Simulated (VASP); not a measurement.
# BW (Cmcm) in VASP: a series of runs, part 3 of 3

VASP 6.6.1.

### Step 6. Single point, PBEsol

This run uses another cell than the first one, of 10.58 Å³/atom, 1.085 times its volume.

Input file INCAR:

```
ALGO = Normal
EDIFF = 1E-7
ENCUT = 520
GGA = PS
ISIF = 2
ISMEAR = -1
LASPH = True
LCHARG = True
LELF = True
LREAL = False
LVHAR = True
LWAVE = False
NBANDS = 25
NELM = 100
PREC = Accurate
SIGMA = 0.1
```

Input file KPOINTS:

```
k-points
0
Gamma
  8 8 8
```

Input file POSCAR:

```
BW
1.0
    1.5913758813     -4.2692036795      0.0000000000
    1.5913758813      4.2692036795      0.0000000000
    0.0000000000      0.0000000000      3.1156251272
B W
2 2
Direct
    0.5610220000      0.4389780000      0.2500000000
    0.4389780000      0.5610220000      0.7500000000
    0.8553850000      0.1446150000      0.2500000000
    0.1446150000      0.8553850000      0.7500000000
```

Potentials or basis: VASP PAW PBE potentials, release 64 (B, W_sv).

Started as:

```sh
> cat potpaw_PBE.64/B/POTCAR potpaw_PBE.64/W_sv/POTCAR > POTCAR
> mpirun -np 1 vasp_std > vasp.out
```

OUTCAR:

```text
EDIFF = 1E-7
   ENCUT = 520
   GGA = PS
   ISIF = 2
   ISMEAR = -1
   LASPH = True
   LREAL = False
   NELM = 100
   PREC = Accurate

 ion  position               nearest neighbor table
   1  0.561  0.439  0.250-   2 1.87   2 1.87   4 2.34   4 2.34   4 2.34   4 2.34   3 2.37   3 2.37
                             3 2.51
   2  0.439  0.561  0.750-   1 1.87   1 1.87   3 2.34   3 2.34   3 2.34   3 2.34   4 2.37   4 2.37
                             4 2.51
   3  0.855  0.145  0.250-   2 2.34   2 2.34   2 2.34   2 2.34   1 2.37   1 2.37   1 2.51   4 2.86
                             4 2.86   4 2.86   4 2.86   4 2.92   4 2.92
   4  0.145  0.855  0.750-   1 2.34   1 2.34   1 2.34   1 2.34   2 2.37   2 2.37   2 2.51   3 2.86
                             3 2.86   3 2.86   3 2.86   3 2.92   3 2.92

  LATTYP: Found a base centered orthorhombic cell.
 ALAT       =     3.1827517626
 B/A-ratio  =     2.6827123181
 C/A-ratio  =     0.9789092457

  Lattice vectors:

 A1 = (   1.5913758813,  -4.2692036795,   0.0000000000)
 A2 = (   1.5913758813,   4.2692036795,   0.0000000000)
 A3 = (   0.0000000000,   0.0000000000,   3.1156251272)

Analysis of symmetry for initial positions (statically):
=====================================================================
 Subroutine PRICEL returns:
 Original cell was already a primitive cell.

 Routine SETGRP: Setting up the symmetry group for a
 base centered orthorhombic supercell.

 Subroutine GETGRP returns: Found  8 space group operations
 (whereof  4 operations were pure point group operations)
 out of a pool of  8 trial point group operations.

The static configuration has the point symmetry C_2h.
 The point group associated with its full space group is D_2h.

Analysis of symmetry for dynamics (positions and initial velocities):
=====================================================================
 Subroutine PRICEL returns:
 Original cell was already a primitive cell.

[... 125 lines left out ...]
   EMIN   =  10.00;   EMAX   =-10.00  energy-range for DOS
   EFERMI =   0.00;   METHOD = LEGACY
   ISMEAR =    -1;   SIGMA  =   0.10  broadening in eV -4-tet -1-fermi 0-gaus
   EFERMI_NEDOS =   21; number of points for ismear=-14 and -15
   IALGO  =     38    algorithm
   IMIX   =      4    mixing-type and parameters
     AMIX     =   0.40;   BMIX     =  1.00
     AMIX_MAG =   1.60;   BMIX_MAG =  1.00
  volume/ion in A,a.u.               =      10.58        71.42
  Fermi-wavevector in a.u.,A,eV,Ry     =   1.521725  2.875643 31.506292  2.315647
  Thomas-Fermi vector in A             =   2.630401
   LORBIT       =      0    0 simple, 1 ext, 2 COOP (PROOUT), +10 PAW based schemes
   GGA     = PS    functional components
   LHFCALC =     F    Hartree Fock is set to
   AEXX    =    0.0000 exact exchange contribution
   IVDW    =     0    specifies the selected vdW correction
   LEPSILON=     F    determine dielectric tensor
   LRPA    =     F    only Hartree local field effects (RPA)
 non-spin polarized calculation
  energy-cutoff  :      520.00
  volume of cell :       42.33
 maximum number of plane-waves:      1154
 NGX is ok and might be reduce to    36
   NGX = 17   NGY = 17   NGZ = 11

 number of electron      34.0000004 magnetization

 Free energy of the ion-electron system (eV)
  ---------------------------------------------------
  ext. energy  EPLUGINS =         0.00000000
  ---------------------------------------------------
  free energy    TOTEN  =       -43.31874373 eV

  energy without entropy =      -43.26717963  energy(sigma->0) =      -43.29296168

 E-fermi :  11.6741     XC(G=0): -13.6946

 val. band max:       11.6719785849   @ k =   0.3750   0.2500   0.3750
 cond. band min:      11.6758453190   @ k =   0.2500   0.2500   0.1250
 fundamental gap:      0.0038667341
 Fermi energy:        11.6741476672

 k-point     1 :       0.0000    0.0000    0.0000
  band No.  band energies     occupation
      1     -62.9250      2.00000
      2     -62.8288      2.00000
      3     -27.5477      2.00000
      4     -27.1938      2.00000
      5     -27.1872      2.00000
      6     -26.9802      2.00000
[... 661 lines left out ...]
     24      17.8984      0.00000
     25      18.5612      0.00000

 [... further k-points ...]
[... 5 lines left out ...]
  --------------------------------------------------------------------------------------
  -------------------------------------------------------------------------------------
  Total       -2.4527185     -2.6737664     -2.5684279      0.0000000     -0.0000000      0.0000000
  in kB      -92.8246772   -101.1903729    -97.2037730      0.0000000     -0.0000000      0.0000000
  external PRESSURE =     -97.0729411 kB  Pullay stress =       0.0000000 kB

 VOLUME and BASIS-vectors are now :
 -----------------------------------------------------------------------------
  energy-cutoff  :      520.00
  volume of cell :       42.33
      direct lattice vectors                 reciprocal lattice vectors
     1.591375881 -4.269203680  0.000000000     0.314193526 -0.117117860  0.000000000
     1.591375881  4.269203680  0.000000000     0.314193526  0.117117860  0.000000000
     0.000000000  0.000000000  3.115625127     0.000000000  0.000000000  0.320962876

 POSITION                                       TOTAL-FORCE (eV/Angst)
 -----------------------------------------------------------------------------------
      1.59138     -0.52103      0.77891         0.000000     -0.020961     -0.000000
      1.59138      0.52103      2.33672         0.000000      0.020961      0.000000
      1.59138     -3.03442      0.77891         0.000000     -0.046032     -0.000000
      1.59138      3.03442      2.33672         0.000000      0.046032      0.000000
 -----------------------------------------------------------------------------------
    total drift:                               -0.000000     -0.000000     -0.000000

  FREE ENERGIE OF THE ION-ELECTRON SYSTEM (eV)
  ---------------------------------------------------
  free  energy   TOTEN  =       -43.3187437265 eV

  energy  without entropy=      -43.2671796272  energy(sigma->0) =      -43.29296168
```

stdout:

```text
POSCAR found type information on POSCAR B W
 POSCAR found :  2 types and       4 ions
 scaLAPACK will be used
 -----------------------------------------------------------------------------
|                                                                             |
|                                                                             |
|     You enforced a specific xc type in the INCAR file but a different       |
|     I HOPE YOU KNOW WHAT YOU ARE DOING!                                     |
|                                                                             |
 -----------------------------------------------------------------------------

 LDA part: xc-table for (Slater+PW92), standard interpolation
 POSCAR, INCAR and KPOINTS ok, starting setup
 FFT: planning ... GRIDC
 FFT: planning ... GRID_SOFT
 FFT: planning ... GRID
 WAVECAR not read
 entering main loop
```

Wall time 2.3 min (1 thread of Intel Xeon Platinum 8488C (Sapphire Rapids), shared host); peak memory 0.24 GiB.

What came out:

* Free energy: -43.3187 eV
* Pressure: -9.7 GPa
* Largest force: 0.046 eV/Å
* Band gap on the k mesh: zero (band 17 reaches 14.03 eV, above the bottom of band 18 at 10.08 eV)

Forces in eV/Å, atoms in the order of the input:
```
B    0.000 -0.021  0.000
B    0.000  0.021  0.000
W    0.000 -0.046  0.000
W    0.000  0.046  0.000
```

Caveat: the PAW data sets were made with another functional, which shifts forces and pressure a little; spin-orbit coupling is left out, which moves the levels of the heavy elements.

### Step 7. The runs side by side

```csv
cell,gap on the mesh (eV),pressure (GPa),largest force (eV/Å)
"a = 4.434, b = 4.434, c = 3.032 Å, angles 90.0, 90.0, 139.1°, 4 atoms",none,21.5,0.22
"a = 4.465, b = 4.465, c = 3.053 Å, angles 90.0, 90.0, 139.1°, 4 atoms",none,12.4,0.15
"a = 4.496, b = 4.496, c = 3.074 Å, angles 90.0, 90.0, 139.1°, 4 atoms",none,4.3,0.08
"a = 4.526, b = 4.526, c = 3.095 Å, angles 90.0, 90.0, 139.1°, 4 atoms",none,-3.1,0.04
"a = 4.556, b = 4.556, c = 3.116 Å, angles 90.0, 90.0, 139.1°, 4 atoms",none,-9.7,0.05
```

Alike in all rows: task single point; level PBEsol; potentials or basis VASP PAW PBE potentials, release 64 (B, W_sv); no spin polarisation; k mesh 8 × 8 × 8; cutoff (eV) 520; smearing fermi-dirac 0.1 eV.

Caveats: the PAW data sets were made with another functional, which shifts forces and pressure a little; spin-orbit coupling is left out, which moves the levels of the heavy elements.

Total energies depend on the potentials used, so only differences within one code and one set of settings carry meaning.
